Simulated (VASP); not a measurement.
# KHgF3 (Cmmm) in VASP: further runs

Runs on KHgF3. Level: r2SCAN. Tasks: single point.

All numbers are computed with VASP 6.6.1; they aren't measurements. Logs are shortened: lines on timing, memory, paths and dates and some standing lists are left out, and cuts for length are marked.

### Step 1. The cell of the first run

Symmetry: Cmmm, No. 65, orthorhombic system. Conventional cell: a = 6.200 Å, b = 6.280 Å, c = 4.405 Å, α = 90.00°, β = 90.00°, γ = 90.00°. K (site symmetry mmm) has 12 F at 3.10 to 3.14 Å and 8 Hg at 3.80 to 3.84 Å within 4.1 Å. Within 2.9 Å of Hg (site symmetry mmm) lie 6 F at 2.20 to 2.21 Å. F (site symmetry mmm) has 2 Hg at 2.20 Å within 2.9 Å. F (site symmetry 2/m) has 2 Hg at 2.21 Å within 2.9 Å.

### Step 2. Single point, r2SCAN

Contents of POSCAR:

```
KHgF3
1.0
    3.1000000000     -3.1400000000      0.0000000000
    3.1000000000      3.1400000000      0.0000000000
    0.0000000000      0.0000000000      4.4050000000
K Hg F
1 1 3
Direct
    0.0000000000      0.0000000000      0.5000000000
    0.5000000000      0.5000000000      0.0000000000
    0.5000000000      0.5000000000      0.5000000000
    0.5000000000      0.0000000000      0.0000000000
    0.0000000000      0.5000000000      0.0000000000
```

Contents of INCAR.step1:

```
SYSTEM = KHgF3
PREC = Accurate
ENCUT = 520
ISMEAR = 0
SIGMA = 0.1
LREAL = .False.
LASPH = .True.
NELM = 60
NBANDS = 29
GGA = PE
ALGO = Normal
EDIFF = 1E-4
LWAVE = .True.
LCHARG = .False.
```

Contents of INCAR.step2:

```
SYSTEM = KHgF3
PREC = Accurate
ENCUT = 520
EDIFF = 1E-6
ISMEAR = 0
SIGMA = 0.1
LREAL = .False.
LASPH = .True.
NELM = 60
ALGO = Normal
ISIF = 2
LWAVE = .False.
LCHARG = .False.
METAGGA = R2SCAN
LMIXTAU = .True.
NBANDS = 29
ISTART = 1
```

Contents of KPOINTS:

```
regular mesh
0
Gamma
  4 4 4
  0 0 0
```

Potentials or basis: VASP PAW PBE potentials, release 64 (K_sv, Hg, F).

Run with:

```bash
cat potpaw_PBE.64/K_sv/POTCAR potpaw_PBE.64/Hg/POTCAR potpaw_PBE.64/F/POTCAR > POTCAR
cp INCAR.step1 INCAR
mpirun -np 1 vasp_std > vasp.out
cp INCAR.step2 INCAR
mpirun -np 1 vasp_std > vasp.out
```

OUTCAR:

```text
SYSTEM = KHgF3
   PREC = Accurate
   ENCUT = 520
   EDIFF = 1E-6
   ISMEAR = 0
   LREAL = .False.
   LASPH = .True.
   NELM = 60
   ISIF = 2
   METAGGA = R2SCAN
   ISTART = 1

 ion  position               nearest neighbor table
   1  0.000  0.000  0.500-   2 3.80   2 3.80   2 3.80   2 3.80   2 3.84   2 3.84   2 3.84   2 3.84

   2  0.500  0.500  0.000-   3 2.20   3 2.20   5 2.21   4 2.21   4 2.21   5 2.21   1 3.80   1 3.80
                             1 3.80   1 3.80   1 3.84   1 3.84   1 3.84   1 3.84
   3  0.500  0.500  0.500-   2 2.20   2 2.20
   4  0.500  0.000  0.000-   2 2.21   2 2.21
   5  0.000  0.500  0.000-   2 2.21   2 2.21

  LATTYP: Found a base centered orthorhombic cell.
 ALAT       =     6.2000000000
 B/A-ratio  =     1.0129032258
 C/A-ratio  =     0.7104838710

  Lattice vectors:

 A1 = (   3.1000000000,  -3.1400000000,   0.0000000000)
 A2 = (   3.1000000000,   3.1400000000,   0.0000000000)
 A3 = (   0.0000000000,   0.0000000000,   4.4050000000)

Analysis of symmetry for initial positions (statically):
=====================================================================
 Subroutine PRICEL returns:
 Original cell was already a primitive cell.

 Routine SETGRP: Setting up the symmetry group for a
 base centered orthorhombic supercell.

 Subroutine GETGRP returns: Found  8 space group operations
 (whereof  8 operations were pure point group operations)
 out of a pool of  8 trial point group operations.

The static configuration has the point symmetry D_2h.

Analysis of symmetry for dynamics (positions and initial velocities):
=====================================================================
 Subroutine PRICEL returns:
 Original cell was already a primitive cell.

 Routine SETGRP: Setting up the symmetry group for a
 base centered orthorhombic supercell.

 Subroutine GETGRP returns: Found  8 space group operations
 (whereof  8 operations were pure point group operations)
 out of a pool of  8 trial point group operations.

The dynamic configuration has the point symmetry D_2h.

 Subroutine INISYM returns: Found  8 space group operations
 (whereof  8 operations are pure point group operations),
 and found     1 'primitive' translations

----------------------------------------------------------------------------------------

                                     Primitive cell

  volume of cell :      85.7565

  direct lattice vectors                    reciprocal lattice vectors
     3.100000000 -3.140000000  0.000000000     0.161290323 -0.159235669  0.000000000
     3.100000000  3.140000000  0.000000000     0.161290323  0.159235669  0.000000000
     0.000000000  0.000000000  4.405000000     0.000000000  0.000000000  0.227014756

  length of vectors
     4.412436968  4.412436968  4.405000000     0.226650759  0.226650759  0.227014756

  position of ions in fractional coordinates (direct lattice)
     0.000000000  0.000000000  0.500000000
     0.500000000  0.500000000  0.000000000
     0.500000000  0.500000000  0.500000000
     0.500000000  1.000000000  0.000000000
     1.000000000  0.500000000  0.000000000

  ion indices of the primitive-cell ions
   primitive index   ion index
                 1           1
                 2           2
                 3           3
                 4           4
                 5           5

----------------------------------------------------------------------------------------

 KPOINTS: regular mesh

Automatic generation of k-mesh.
 Grid dimensions read from file:
 generate k-points for:    4    4    4

 Generating k-lattice:

  Cartesian coordinates                     Fractional coordinates (reciprocal lattice)
     0.040322581 -0.039808917  0.000000000     0.250000000 -0.000000000  0.000000000
     0.040322581  0.039808917  0.000000000    -0.000000000  0.250000000  0.000000000
     0.000000000  0.000000000  0.056753689     0.000000000  0.000000000  0.250000000

  Length of vectors
     0.056662690  0.056662690  0.056753689

  Shift w.r.t. Gamma in fractional coordinates (k-lattice)
     0.000000000  0.000000000  0.000000000

 Subroutine IBZKPT returns following result:
 ===========================================

 Found     21 irreducible k-points:

 Following reciprocal coordinates:
            Coordinates               Weight
  0.000000  0.000000  0.000000      1.000000
  0.250000  0.000000  0.000000      4.000000
  0.500000  0.000000  0.000000      2.000000
  0.250000  0.250000  0.000000      2.000000
  0.500000  0.250000  0.000000      4.000000
 -0.250000  0.250000  0.000000      2.000000
[... 13 lines left out ...]
 -0.250000  0.250000  0.500000      2.000000
  0.500000  0.500000  0.500000      1.000000
   k-points           NKPTS =     21   k-points in BZ     NKDIM =     21   number of bands    NBANDS=     29
   number of dos      NEDOS =    301   number of ions     NIONS =      5
   total plane-waves  NPLWV =  46656
   dimension x,y,z NGX =    36 NGY =   36 NGZ =   36
   dimension x,y,z NGXF=    72 NGYF=   72 NGZF=   72
   ions per type =               1   1   3
   NGX,Y,Z   is equivalent  to a cutoff of  13.56, 13.56, 13.59 a.u.
   NGXF,Y,Z  is equivalent  to a cutoff of  27.13, 27.13, 27.17 a.u.
 SYSTEM =  KHgF3
   PREC   = accura    normal or accurate (medium, high low for compatibility)
   ISTART =      1    job   : 0-new  1-cont  2-samecut
   ICHARG =      0    charge: 1-file 2-atom 10-const
   ISPIN  =      1    spin polarized calculation?
   LNONCOLLINEAR =      F non collinear calculations
   LSORBIT =      F    spin-orbit coupling
   LASPH  =      T    aspherical Exc in radial PAW
   ENCUT  =  520.0 eV  38.22 Ry    6.18 a.u.   8.20  8.20  8.19*2*pi/ulx,y,z
   NELM   =     60;   NELMIN=  2; NELMDL=  0     # of ELM steps
   EDIFF  = 0.1E-05   stopping-criterion for ELM
   LREAL  =      F    real-space projection
   EDIFFG = 0.1E-04   stopping-criterion for IOM
   NSW    =      0    number of steps for IOM
   IBRION =     -1    ionic relax: 0-MD 1-quasi-New 2-CG
   NFREE  =      0    steps in history (QN), initial steepest desc. (CG)
   ISIF   =      2    stress and relaxation
   ISYM   =      2    0-nonsym 1-usesym 2-fastsym
   POTIM  = 0.5000    time-step for ionic-motion
   TEBEG  =    0.0;   TEEND  =   0.0 temperature during run
   PSTRESS=    0.0 pullay stress
   NELECT =      42.0000    total number of electrons
   NUPDOWN=      -1.0000    fix difference up-down
   EMIN   =  10.00;   EMAX   =-10.00  energy-range for DOS
   EFERMI =   0.00;   METHOD = LEGACY
   ISMEAR =     0;   SIGMA  =   0.10  broadening in eV -4-tet -1-fermi 0-gaus
   EFERMI_NEDOS =   21; number of points for ismear=-14 and -15
   IALGO  =     38    algorithm
   IMIX   =      4    mixing-type and parameters
     AMIX     =   0.40;   BMIX     =  1.00
     AMIX_MAG =   1.60;   BMIX_MAG =  1.00
  volume/ion in A,a.u.               =      17.15       115.74
  Fermi-wavevector in a.u.,A,eV,Ry     =   1.290433  2.438565 22.656662  1.665218
  Thomas-Fermi vector in A             =   2.422265
   LORBIT       =      0    0 simple, 1 ext, 2 COOP (PROOUT), +10 PAW based schemes
   METAGGA = R2SCAN    functional components
   LHFCALC =     F    Hartree Fock is set to
   AEXX    =    0.0000 exact exchange contribution
   IVDW    =     0    specifies the selected vdW correction
   LEPSILON=     F    determine dielectric tensor
   LRPA    =     F    only Hartree local field effects (RPA)
 non-spin polarized calculation
 Gauss-broadening in eV      SIGMA  =   0.10
  energy-cutoff  :      520.00
  volume of cell :       85.76
 maximum number of plane-waves:      2324
 NGX is ok and might be reduce to    36
   NGX = 17   NGY = 17   NGZ = 17

 number of electron      41.9999960 magnetization

 Free energy of the ion-electron system (eV)
  ---------------------------------------------------
  ext. energy  EPLUGINS =         0.00000000
  ---------------------------------------------------
  free energy    TOTEN  =       -75.03507914 eV

  energy without entropy =      -75.03507914  energy(sigma->0) =      -75.03507914

 E-fermi :   0.1025     XC(G=0):  -9.5401

 val. band max:       -0.3543802642   @ k =   0.5000   0.5000   0.5000
 cond. band min:       0.5791787380   @ k =   0.0000   0.0000   0.0000
 fundamental gap:      0.9335590022
 Fermi energy:         0.1025354692

 k-point     1 :       0.0000    0.0000    0.0000
  band No.  band energies     occupation
      1     -30.6069      2.00000
      2     -24.0825      2.00000
      3     -23.8077      2.00000
      4     -23.7936      2.00000
      5     -13.3001      2.00000
      6     -13.2980      2.00000
[... 21 lines left out ...]
     28       9.3690      0.00000
     29      11.0653      0.00000

 k-point     2 :       0.2500    0.0000    0.0000
  band No.  band energies     occupation
      1     -30.6045      2.00000
      2     -24.0409      2.00000
      3     -23.8040      2.00000
      4     -23.7886      2.00000
      5     -13.3084      2.00000
      6     -13.2930      2.00000
[... 21 lines left out ...]
     28       9.3889      0.00000
     29      11.0620      0.00000

 k-point     3 :       0.5000    0.0000    0.0000
  band No.  band energies     occupation
      1     -30.6021      2.00000
      2     -24.0029      2.00000
      3     -23.8011      2.00000
      4     -23.7785      2.00000
      5     -13.3178      2.00000
      6     -13.2871      2.00000
[... 21 lines left out ...]
     28       9.4183      0.00000
     29      10.3215      0.00000

 k-point     4 :       0.2500    0.2500    0.0000
  band No.  band energies     occupation
      1     -30.6023      2.00000
      2     -23.9950      2.00000
      3     -23.7963      2.00000
      4     -23.7900      2.00000
      5     -13.3162      2.00000
      6     -13.3022      2.00000
[... 21 lines left out ...]
     28       9.4230      0.00000
     29      10.4545      0.00000

 k-point     5 :       0.5000    0.2500    0.0000
  band No.  band energies     occupation
      1     -30.6002      2.00000
      2     -23.9548      2.00000
      3     -23.7938      2.00000
      4     -23.7788      2.00000
      5     -13.3266      2.00000
      6     -13.3114      2.00000
[... 21 lines left out ...]
     28       9.4398      0.00000
     29      10.3321      0.00000
[... 414 lines left out ...]
     28       9.5704      0.00000
     29      10.3260      0.00000

 k-point    19 :       0.5000    0.2500    0.5000
  band No.  band energies     occupation
      1     -30.5967      2.00000
      2     -23.8328      2.00000
      3     -23.7989      2.00000
      4     -23.7783      2.00000
      5     -13.3483      2.00000
      6     -13.3480      2.00000
[... 21 lines left out ...]
     28       9.8833      0.00000
     29       9.9412      0.00000

 k-point    20 :      -0.2500    0.2500    0.5000
  band No.  band energies     occupation
      1     -30.5984      2.00000
      2     -23.8878      2.00000
      3     -23.7991      2.00000
      4     -23.7808      2.00000
      5     -13.3377      2.00000
      6     -13.3244      2.00000
[... 21 lines left out ...]
     28       9.5850      0.00000
     29      10.3176      0.00000

 k-point    21 :       0.5000    0.5000    0.5000
  band No.  band energies     occupation
      1     -30.5951      2.00000
      2     -23.7965      2.00000
      3     -23.7814      2.00000
      4     -23.7709      2.00000
      5     -13.3609      2.00000
      6     -13.3608      2.00000
[... 21 lines left out ...]
     28      10.3406      0.00000
     29      10.3933      0.00000

------------------------ aborting loop because EDIFF is reached ----------------------------------------

  FORCE on cell =-STRESS in cart. coord.  units (eV):
  Direction    XX          YY          ZZ          XY          YZ          ZX
  --------------------------------------------------------------------------------------
  -------------------------------------------------------------------------------------
  Total        3.2152646      3.1757096      3.2878291      0.0000000      0.0000000      0.0000000
  in kB       60.0703353     59.3313349     61.4260473      0.0000000      0.0000000      0.0000000
  external PRESSURE =      60.2759059 kB  Pullay stress =       0.0000000 kB

 VOLUME and BASIS-vectors are now :
 -----------------------------------------------------------------------------
  energy-cutoff  :      520.00
  volume of cell :       85.76
      direct lattice vectors                 reciprocal lattice vectors
     3.100000000 -3.140000000  0.000000000     0.161290323 -0.159235669  0.000000000
     3.100000000  3.140000000  0.000000000     0.161290323  0.159235669  0.000000000
     0.000000000  0.000000000  4.405000000     0.000000000  0.000000000  0.227014756

 POSITION                                       TOTAL-FORCE (eV/Angst)
 -----------------------------------------------------------------------------------
      0.00000      0.00000      2.20250         0.000000      0.000000      0.000000
      3.10000      0.00000      0.00000        -0.000000      0.000000      0.000000
      3.10000      0.00000      2.20250         0.000000     -0.000000      0.000000
      1.55000     -1.57000      0.00000         0.000000      0.000000      0.000000
      1.55000      1.57000      0.00000         0.000000      0.000000      0.000000
 -----------------------------------------------------------------------------------
    total drift:                                0.000000      0.000000     -0.000000

  FREE ENERGIE OF THE ION-ELECTRON SYSTEM (eV)
  ---------------------------------------------------
  free  energy   TOTEN  =       -75.0350791355 eV

  energy  without entropy=      -75.0350791355  energy(sigma->0) =      -75.03507914
```

Run time: 1.8 min. Hardware: 1 thread of Intel Xeon 6975P-C (Granite Rapids), shared host; peak memory 0.24 GiB.

What came out:

* Free energy: -75.0351 eV
* Pressure: 6.0 GPa
* Band gap on the k mesh: 0.93 eV (least direct gap 4.29 eV)

Stress tensor (GPa, compression positive):
```
6.01 0.00 0.00
0.00 5.93 0.00
0.00 0.00 6.14
```

Levels at points of the mesh, in eV from the valence-band top:
| k point | band 18 | band 19 | band 20 | band 21 | band 22 | band 23 | band 24 | band 25 |
| --- | --- | --- | --- | --- | --- | --- | --- | --- |
| (0.00, 0.00, 0.00) | -3.43 | -3.39 | -3.37 | -3.35 | 0.93 | 7.08 | 7.40 | 7.40 |
| (0.50, 0.00, 0.00) | -3.44 | -2.75 | -2.75 | -2.16 | 3.71 | 6.07 | 8.10 | 9.23 |
| (0.50, 0.50, 0.00) | -2.78 | -2.77 | -2.70 | -0.02 | 5.11 | 7.83 | 7.85 | 8.08 |
| (0.00, 0.00, 0.50) | -3.40 | -2.75 | -2.75 | -2.16 | 3.73 | 6.08 | 8.11 | 9.17 |
| (0.50, 0.00, 0.50) | -2.78 | -2.77 | -2.70 | 0.00 | 5.12 | 7.84 | 7.85 | 8.09 |
| (0.50, 0.50, 0.50) | -2.63 | -2.63 | -0.01 | 0.00 | 6.63 | 6.92 | 6.96 | 6.99 |

Caveat: the cell stands under pressure; the PAW data sets were made with another functional, which shifts forces and pressure a little; spin-orbit coupling is left out, which moves the levels of the heavy elements. A k mesh can miss the band edges.

(Continued in part 2 of 2.)
